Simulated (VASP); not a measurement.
# VOs (P-6m2) in VASP: notebook

The runs below take VOs through single point, with r2SCAN.

All numbers are computed with VASP 6.6.1; they aren't measurements. Logs are shortened: lines on timing, memory, paths and dates and some standing lists are left out, and cuts for length are marked.

## 1. The cell of the first run

The structure is hexagonal, space group P-6m2 (No. 187). Conventional cell: a = 2.406 Å, b = 2.406 Å, c = 3.707 Å, α = 90.00°, β = 90.00°, γ = 120.00°. V (site symmetry -6m2) has 6 Os at 2.32 Å and 6 V at 2.41 Å within 3.1 Å. Os (site symmetry -6m2) has 6 V at 2.32 Å and 6 Os at 2.41 Å within 3.1 Å.

## 2. Single point, r2SCAN, collinear spin, ferromagnetic start (volume scaled by 0.66)

The input, POSCAR:

```
VOs
1.0
    2.4059888957      0.0000000000      0.0000000000
   -1.2029944478      2.0836475049      0.0000000000
    0.0000000000      0.0000000000      3.7072833227
V Os
1 1
Direct
    0.6666666667      0.3333333333      0.0000000000
    0.0000000000      0.0000000000      0.5000000000
```

The input, INCAR.step1:

```
SYSTEM = VOs
ALGO     = Normal         ! electronic algorithm
EDIFF    = 1E-4           ! SCF threshold, eV
ENCUT    = 520            ! plane-wave cutoff, eV
GGA      = PE             ! functional
ISMEAR   = -1             ! smearing method
ISPIN    = 2              ! spin polarisation
LASPH    = .TRUE.         ! aspherical terms in the spheres
LCHARG   = .FALSE.        ! write CHGCAR
LMAXMIX  = 4              ! l up to which the mixer works
LREAL    = .FALSE.        ! projectors in reciprocal space
LWAVE    = .TRUE.         ! write WAVECAR
MAGMOM   = 2 0            ! initial moments
NBANDS   = 22             ! bands
NELM     = 150            ! most SCF steps
PREC     = Accurate       ! precision mode
SIGMA    = 0.08           ! smearing width, eV
```

The input, INCAR.step2:

```
SYSTEM = VOs
ALGO     = Normal         ! electronic algorithm
EDIFF    = 1E-7           ! SCF threshold, eV
ENCUT    = 520            ! plane-wave cutoff, eV
ISIF     = 2              ! what is computed and relaxed
ISMEAR   = -1             ! smearing method
ISPIN    = 2              ! spin polarisation
ISTART   = 1            
LASPH    = .TRUE.         ! aspherical terms in the spheres
LCHARG   = .FALSE.        ! write CHGCAR
LMAXMIX  = 4              ! l up to which the mixer works
LMIXTAU  = .TRUE.       
LORBIT   = 11             ! projections on sites
LREAL    = .FALSE.        ! projectors in reciprocal space
LWAVE    = .FALSE.        ! write WAVECAR
MAGMOM   = 2 0            ! initial moments
METAGGA  = R2SCAN         ! meta-GGA
NBANDS   = 22             ! bands
NELM     = 150            ! most SCF steps
PREC     = Accurate       ! precision mode
SIGMA    = 0.08           ! smearing width, eV
```

The input, KPOINTS:

```
k-points
0
G
  12 12 7
  0 0 0
```

Potentials or basis: VASP PAW PBE potentials, release 64 (V_sv, Os).

Command:

```console
$ cat potpaw_PBE.64/V_sv/POTCAR potpaw_PBE.64/Os/POTCAR > POTCAR
$ cp INCAR.step1 INCAR
$ mpirun -np 1 vasp_std > vasp.out
$ cp INCAR.step2 INCAR
$ mpirun -np 1 vasp_std > vasp.out
```

OUTCAR:

```text
SYSTEM = VOs
   EDIFF = 1E-7
   ENCUT = 520
   ISIF = 2
   ISMEAR = -1
   ISPIN = 2
   ISTART = 1
   LASPH = .TRUE.
   LORBIT = 11
   LREAL = .FALSE.
   METAGGA = R2SCAN
   NELM = 150
   PREC = Accurate

 ion  position               nearest neighbor table
   1  0.667  0.333  0.000-   2 2.32   2 2.32   2 2.32   2 2.32   2 2.32   2 2.32
   2  0.000  0.000  0.500-   1 2.32   1 2.32   1 2.32   1 2.32   1 2.32   1 2.32

  LATTYP: Found a hexagonal cell.
 ALAT       =     2.4059888957
 C/A-ratio  =     1.5408563727

  Lattice vectors:

 A1 = (   2.4059888957,   0.0000000000,   0.0000000000)
 A2 = (  -1.2029944478,   2.0836475049,   0.0000000000)
 A3 = (   0.0000000000,   0.0000000000,   3.7072833227)

Analysis of symmetry for initial positions (statically):
=====================================================================
 Subroutine PRICEL returns:
 Original cell was already a primitive cell.

 Routine SETGRP: Setting up the symmetry group for a
 hexagonal supercell.

 Subroutine GETGRP returns: Found 12 space group operations
 (whereof 12 operations were pure point group operations)
 out of a pool of 24 trial point group operations.

The static configuration has the point symmetry D_3h.

Analysis of symmetry for dynamics (positions and initial velocities):
=====================================================================
 Subroutine PRICEL returns:
 Original cell was already a primitive cell.

 Routine SETGRP: Setting up the symmetry group for a
 hexagonal supercell.

 Subroutine GETGRP returns: Found 12 space group operations
 (whereof 12 operations were pure point group operations)
 out of a pool of 24 trial point group operations.

The dynamic configuration has the point symmetry D_3h.

Analysis of structural, dynamic, and magnetic symmetry:
=====================================================================
 Subroutine PRICEL returns:
 Original cell was already a primitive cell.

 Routine SETGRP: Setting up the symmetry group for a
 hexagonal supercell.

 Subroutine GETGRP returns: Found 12 space group operations
 (whereof 12 operations were pure point group operations)
 out of a pool of 24 trial point group operations.

The overall configuration has the point symmetry D_3h.

 Subroutine INISYM returns: Found 12 space group operations
 (whereof 12 operations are pure point group operations),
 and found     1 'primitive' translations

----------------------------------------------------------------------------------------

                                     Primitive cell

  volume of cell :      18.5855

  direct lattice vectors                    reciprocal lattice vectors
     2.405988896  0.000000000  0.000000000     0.415629516  0.239963813  0.000000000
    -1.202994448  2.083647505  0.000000000     0.000000000  0.479927626  0.000000000
     0.000000000  0.000000000  3.707283323     0.000000000  0.000000000  0.269739298

  length of vectors
     2.405988896  2.405988896  3.707283323     0.479927626  0.479927626  0.269739298

  position of ions in fractional coordinates (direct lattice)
     0.666666667  0.333333333  0.000000000
     0.000000000  0.000000000  0.500000000

  ion indices of the primitive-cell ions
   primitive index   ion index
                 1           1
                 2           2

----------------------------------------------------------------------------------------

 KPOINTS: k-points

Automatic generation of k-mesh.
 Grid dimensions read from file:
 generate k-points for:   12   12    7

 Generating k-lattice:

  Cartesian coordinates                     Fractional coordinates (reciprocal lattice)
     0.034635793  0.019996984  0.000000000     0.083333333  0.000000000  0.000000000
     0.000000000  0.039993969  0.000000000     0.000000000  0.083333333  0.000000000
     0.000000000  0.000000000  0.038534185     0.000000000  0.000000000  0.142857143

  Length of vectors
     0.039993969  0.039993969  0.038534185

  Shift w.r.t. Gamma in fractional coordinates (k-lattice)
     0.000000000  0.000000000  0.000000000

 Subroutine IBZKPT returns following result:
 ===========================================

 Found     76 irreducible k-points:

 Following reciprocal coordinates:
            Coordinates               Weight
  0.000000  0.000000  0.000000      1.000000
  0.083333  0.000000  0.000000      6.000000
  0.166667  0.000000  0.000000      6.000000
  0.250000  0.000000  0.000000      6.000000
  0.333333  0.000000  0.000000      6.000000
  0.416667  0.000000  0.000000      6.000000
[... 16 lines left out ...]
  0.250000  0.000000  0.142857     12.000000
  0.333333  0.000000  0.142857     12.000000
 [... further k-points ...]
   k-points           NKPTS =     76   k-points in BZ     NKDIM =     76   number of bands    NBANDS=     22
   number of dos      NEDOS =    301   number of ions     NIONS =      2
   total plane-waves  NPLWV =   9072
   dimension x,y,z NGX =    18 NGY =   18 NGZ =   28
   dimension x,y,z NGXF=    36 NGYF=   36 NGZF=   56
   ions per type =               1   1
   NGX,Y,Z   is equivalent  to a cutoff of  12.44, 12.44, 12.56 a.u.
   NGXF,Y,Z  is equivalent  to a cutoff of  24.87, 24.87, 25.11 a.u.
 SYSTEM =  VOs
   PREC   = accura    normal or accurate (medium, high low for compatibility)
   ISTART =      1    job   : 0-new  1-cont  2-samecut
   ICHARG =      0    charge: 1-file 2-atom 10-const
   ISPIN  =      2    spin polarized calculation?
   LNONCOLLINEAR =      F non collinear calculations
   LSORBIT =      F    spin-orbit coupling
   LASPH  =      T    aspherical Exc in radial PAW
   ENCUT  =  520.0 eV  38.22 Ry    6.18 a.u.   4.47  4.47  6.89*2*pi/ulx,y,z
   NELM   =    150;   NELMIN=  2; NELMDL=  0     # of ELM steps
   EDIFF  = 0.1E-06   stopping-criterion for ELM
   LREAL  =      F    real-space projection
   EDIFFG = 0.1E-05   stopping-criterion for IOM
   NSW    =      0    number of steps for IOM
   IBRION =     -1    ionic relax: 0-MD 1-quasi-New 2-CG
   NFREE  =      0    steps in history (QN), initial steepest desc. (CG)
   ISIF   =      2    stress and relaxation
   ISYM   =      2    0-nonsym 1-usesym 2-fastsym
   POTIM  = 0.5000    time-step for ionic-motion
   TEBEG  =    0.0;   TEEND  =   0.0 temperature during run
   PSTRESS=    0.0 pullay stress
   NELECT =      21.0000    total number of electrons
   NUPDOWN=      -1.0000    fix difference up-down
   EMIN   =  10.00;   EMAX   =-10.00  energy-range for DOS
   EFERMI =   0.00;   METHOD = LEGACY
   ISMEAR =    -1;   SIGMA  =   0.08  broadening in eV -4-tet -1-fermi 0-gaus
   EFERMI_NEDOS =   21; number of points for ismear=-14 and -15
   IALGO  =     38    algorithm
   IMIX   =      4    mixing-type and parameters
     AMIX     =   0.40;   BMIX     =  1.00
     AMIX_MAG =   1.60;   BMIX_MAG =  1.00
  volume/ion in A,a.u.               =       9.29        62.71
  Fermi-wavevector in a.u.,A,eV,Ry     =   1.705127  3.222223 39.558366  2.907458
  Thomas-Fermi vector in A             =   2.784404
   LORBIT       =     11    0 simple, 1 ext, 2 COOP (PROOUT), +10 PAW based schemes
   METAGGA = R2SCAN    functional components
   LHFCALC =     F    Hartree Fock is set to
   AEXX    =    0.0000 exact exchange contribution
   IVDW    =     0    specifies the selected vdW correction
   LEPSILON=     F    determine dielectric tensor
   LRPA    =     F    only Hartree local field effects (RPA)
 spin polarized calculation
  energy-cutoff  :      520.00
  volume of cell :       18.59
 maximum number of plane-waves:       523
 NGX is ok and might be reduce to    18
   NGX =  9   NGY =  9   NGZ = 13

 number of electron      21.0000005 magnetization      -0.0000020

 Free energy of the ion-electron system (eV)
  ---------------------------------------------------
  ext. energy  EPLUGINS =         0.00000000
  ---------------------------------------------------
  free energy    TOTEN  =       -61.67431425 eV

  energy without entropy =      -61.63636914  energy(sigma->0) =      -61.65534169

 E-fermi :  15.7963     XC(G=0): -17.3500

 val. band max:       15.7600307074   @ k =   0.4167   0.0833   0.1429
 cond. band min:      15.8312271426   @ k =   0.5000   0.0000   0.1429
 fundamental gap:      0.0711964351
 Fermi energy:        15.7962847493

 spin component 1

 k-point     1 :       0.0000    0.0000    0.0000
  band No.  band energies     occupation
      1     -50.5604      1.00000
      2     -23.4859      1.00000
      3     -22.2733      1.00000
      4     -22.2732      1.00000
      5       3.7165      1.00000
      6       7.2057      1.00000
[... 14 lines left out ...]
     21      44.8899      0.00000
     22      44.8899      0.00000

 k-point     2 :       0.0833    0.0000    0.0000
  band No.  band energies     occupation
      1     -50.5310      1.00000
      2     -23.4788      1.00000
      3     -22.4132      1.00000
      4     -22.3017      1.00000
      5       4.2060      1.00000
      6       7.4769      1.00000
[... 542 lines left out ...]
 k-point    24 :       0.3333    0.0000    0.1429
  band No.  band energies     occupation
      1     -50.2229      1.00000
      2     -23.7532      1.00000
      3     -23.4017      1.00000
      4     -22.5898      1.00000
      5       6.0399      1.00000
      6       8.4525      1.00000
[... 14 lines left out ...]
     21      40.7742      0.00000
     22      44.1137      0.00000

 [... further k-points ...]

 spin component 2

 k-point     1 :       0.0000    0.0000    0.0000
  band No.  band energies     occupation
      1     -50.5604      1.00000
      2     -23.4859      1.00000
      3     -22.2733      1.00000
      4     -22.2732      1.00000
      5       3.7165      1.00000
      6       7.2057      1.00000
[... 14 lines left out ...]
     21      44.8899      0.00000
     22      44.8899      0.00000

 k-point     2 :       0.0833    0.0000    0.0000
  band No.  band energies     occupation
      1     -50.5310      1.00000
      2     -23.4788      1.00000
      3     -22.4132      1.00000
      4     -22.3017      1.00000
      5       4.2060      1.00000
      6       7.4769      1.00000
[... 542 lines left out ...]
 k-point    24 :       0.3333    0.0000    0.1429
  band No.  band energies     occupation
      1     -50.2229      1.00000
      2     -23.7532      1.00000
      3     -23.4017      1.00000
      4     -22.5898      1.00000
      5       6.0399      1.00000
      6       8.4525      1.00000
[... 14 lines left out ...]
     21      40.7742      0.00000
     22      44.1137      0.00000

 [... further k-points ...]
[... 5 lines left out ...]
  --------------------------------------------------------------------------------------
  -------------------------------------------------------------------------------------
  Total       31.9392538     31.9392538     31.8371569      0.0000000      0.0000000      0.0000000
  in kB     2753.3517715   2753.3517715   2744.5504244      0.0000001      0.0000000      0.0000000
  external PRESSURE =    2750.4179891 kB  Pullay stress =       0.0000000 kB

 VOLUME and BASIS-vectors are now :
 -----------------------------------------------------------------------------
  energy-cutoff  :      520.00
  volume of cell :       18.59
      direct lattice vectors                 reciprocal lattice vectors
     2.405988896  0.000000000  0.000000000     0.415629516  0.239963813  0.000000000
    -1.202994448  2.083647505  0.000000000     0.000000000  0.479927626  0.000000000
     0.000000000  0.000000000  3.707283323     0.000000000  0.000000000  0.269739298

 POSITION                                       TOTAL-FORCE (eV/Angst)
 -----------------------------------------------------------------------------------
      1.20299      0.69455      0.00000         0.000000      0.000000      0.000000
      0.00000      0.00000      1.85364        -0.000000      0.000000      0.000000
 -----------------------------------------------------------------------------------
    total drift:                                0.000000     -0.000000      0.000000

  FREE ENERGIE OF THE ION-ELECTRON SYSTEM (eV)
  ---------------------------------------------------
  free  energy   TOTEN  =       -61.6743142481 eV

  energy  without entropy=      -61.6363691410  energy(sigma->0) =      -61.65534169

 total charge

# of ion       s       p       d       tot
------------------------------------------
    1        2.477   6.450   3.866  12.794
    2        0.989   1.124   7.024   9.138
--------------------------------------------------
tot          3.467   7.574  10.890  21.931

 magnetization (x)

# of ion       s       p       d       tot
------------------------------------------
    1       -0.000  -0.000  -0.000  -0.000
    2        0.000  -0.000   0.000   0.000
--------------------------------------------------
tot         -0.000  -0.000  -0.000  -0.000
```

Wall time 3.1 min (1 thread of Intel Xeon Platinum 8259CL at 2.50GHz (Skylake/Cascade Lake), shared host); peak memory 0.18 GiB.

What came out:

```
Free energy : -61.6743 eV
Pressure    : 275.0 GPa
Net moment  : 0.00 μB per cell
```

Caveat: the PAW data sets were made with another functional, which shifts forces and pressure a little; spin-orbit coupling is left out, which moves the levels of the heavy elements.

## 3. Single point, r2SCAN, collinear spin, ferromagnetic start (volume scaled by 0.74)

The input, POSCAR:

```
VOs
1.0
    2.4995176819      0.0000000000      0.0000000000
   -1.2497588410      2.1646458097      0.0000000000
    0.0000000000      0.0000000000      3.8513977490
V Os
1 1
Direct
    0.6666666667      0.3333333333      0.0000000000
    0.0000000000      0.0000000000      0.5000000000
```

The input, INCAR.step1:

```
ALGO     = Normal         # electronic algorithm
EDIFF    = 1E-4           # SCF threshold, eV
ENCUT    = 520            # plane-wave cutoff, eV
GGA      = PE             # functional
ISMEAR   = -1             # smearing method
ISPIN    = 2              # spin polarisation
LASPH    = True           # aspherical terms in the spheres
LCHARG   = False          # write CHGCAR
LMAXMIX  = 4              # l up to which the mixer works
LREAL    = False          # projectors in reciprocal space
LWAVE    = True           # write WAVECAR
MAGMOM   = 2 0            # initial moments
NBANDS   = 22             # bands
NELM     = 150            # most SCF steps
PREC     = Accurate       # precision mode
SIGMA    = 0.08           # smearing width, eV
```

The input, INCAR.step2:

```
ALGO     = Normal         # electronic algorithm
EDIFF    = 1E-7           # SCF threshold, eV
ENCUT    = 520            # plane-wave cutoff, eV
ISIF     = 2              # what is computed and relaxed
ISMEAR   = -1             # smearing method
ISPIN    = 2              # spin polarisation
ISTART   = 1            
LASPH    = True           # aspherical terms in the spheres
LCHARG   = True           # write CHGCAR
LELF     = True           # ELF
LMAXMIX  = 4              # l up to which the mixer works
LMIXTAU  = True         
LORBIT   = 11             # projections on sites
LREAL    = False          # projectors in reciprocal space
LVHAR    = True         
LWAVE    = False          # write WAVECAR
MAGMOM   = 2 0            # initial moments
METAGGA  = R2SCAN         # meta-GGA
NBANDS   = 22             # bands
NELM     = 150            # most SCF steps
PREC     = Accurate       # precision mode
SIGMA    = 0.08           # smearing width, eV
```

The input, KPOINTS:

```
k-points
0
Gamma
  12 12 7
```

Potentials or basis: VASP PAW PBE potentials, release 64 (V_sv, Os).

Command:

```console
$ cat potpaw_PBE.64/V_sv/POTCAR potpaw_PBE.64/Os/POTCAR > POTCAR
$ cp INCAR.step1 INCAR
$ mpirun -np 1 vasp_std > vasp.out
$ cp INCAR.step2 INCAR
$ mpirun -np 1 vasp_std > vasp.out
```

It took 4.1 min on 1 thread of Intel Xeon Platinum 8259CL at 2.50GHz (Skylake/Cascade Lake), shared host; peak memory 0.19 GiB.

Results (log left out):

```yaml
Free_energy: -64.6209 eV
Pressure: 153.8 GPa
Net_moment: 0.00 μB per cell
Valence_electrons_inside_the_program's_atomic_spheres: V 12.37; Os 8.59
```

Stress tensor (GPa, compression positive):
```
153.67   0.00   0.00
  0.00 153.67   0.00
  0.00   0.00 154.13
```

Levels at points of the mesh, in eV from the Fermi level:
Spin up:
| k point | band 7 | band 8 | band 9 | band 10 | band 11 | band 12 | band 13 | band 14 | band 15 | band 16 |
| --- | --- | --- | --- | --- | --- | --- | --- | --- | --- | --- |
| (0.00, 0.00, 0.00) | -3.34 | -3.34 | -0.67 | -0.26 | -0.26 | 0.37 | 0.37 | 2.17 | 3.86 | 3.86 |
| (0.50, 0.00, 0.00) | -5.53 | -2.83 | -1.68 | -0.48 | 0.31 | 4.11 | 4.84 | 5.19 | 6.83 | 9.45 |
Spin down:
| k point | band 9 | band 10 | band 11 | band 12 | band 13 | band 14 |
| --- | --- | --- | --- | --- | --- | --- |
| (0.00, 0.00, 0.00) | -0.67 | -0.26 | -0.26 | 0.37 | 0.37 | 2.17 |
| (0.50, 0.00, 0.00) | -1.68 | -0.48 | 0.31 | 4.11 | 4.84 | 5.19 |

Caveat: the PAW data sets were made with another functional, which shifts forces and pressure a little; spin-orbit coupling is left out, which moves the levels of the heavy elements.

(Continued in part 2 of 2.)
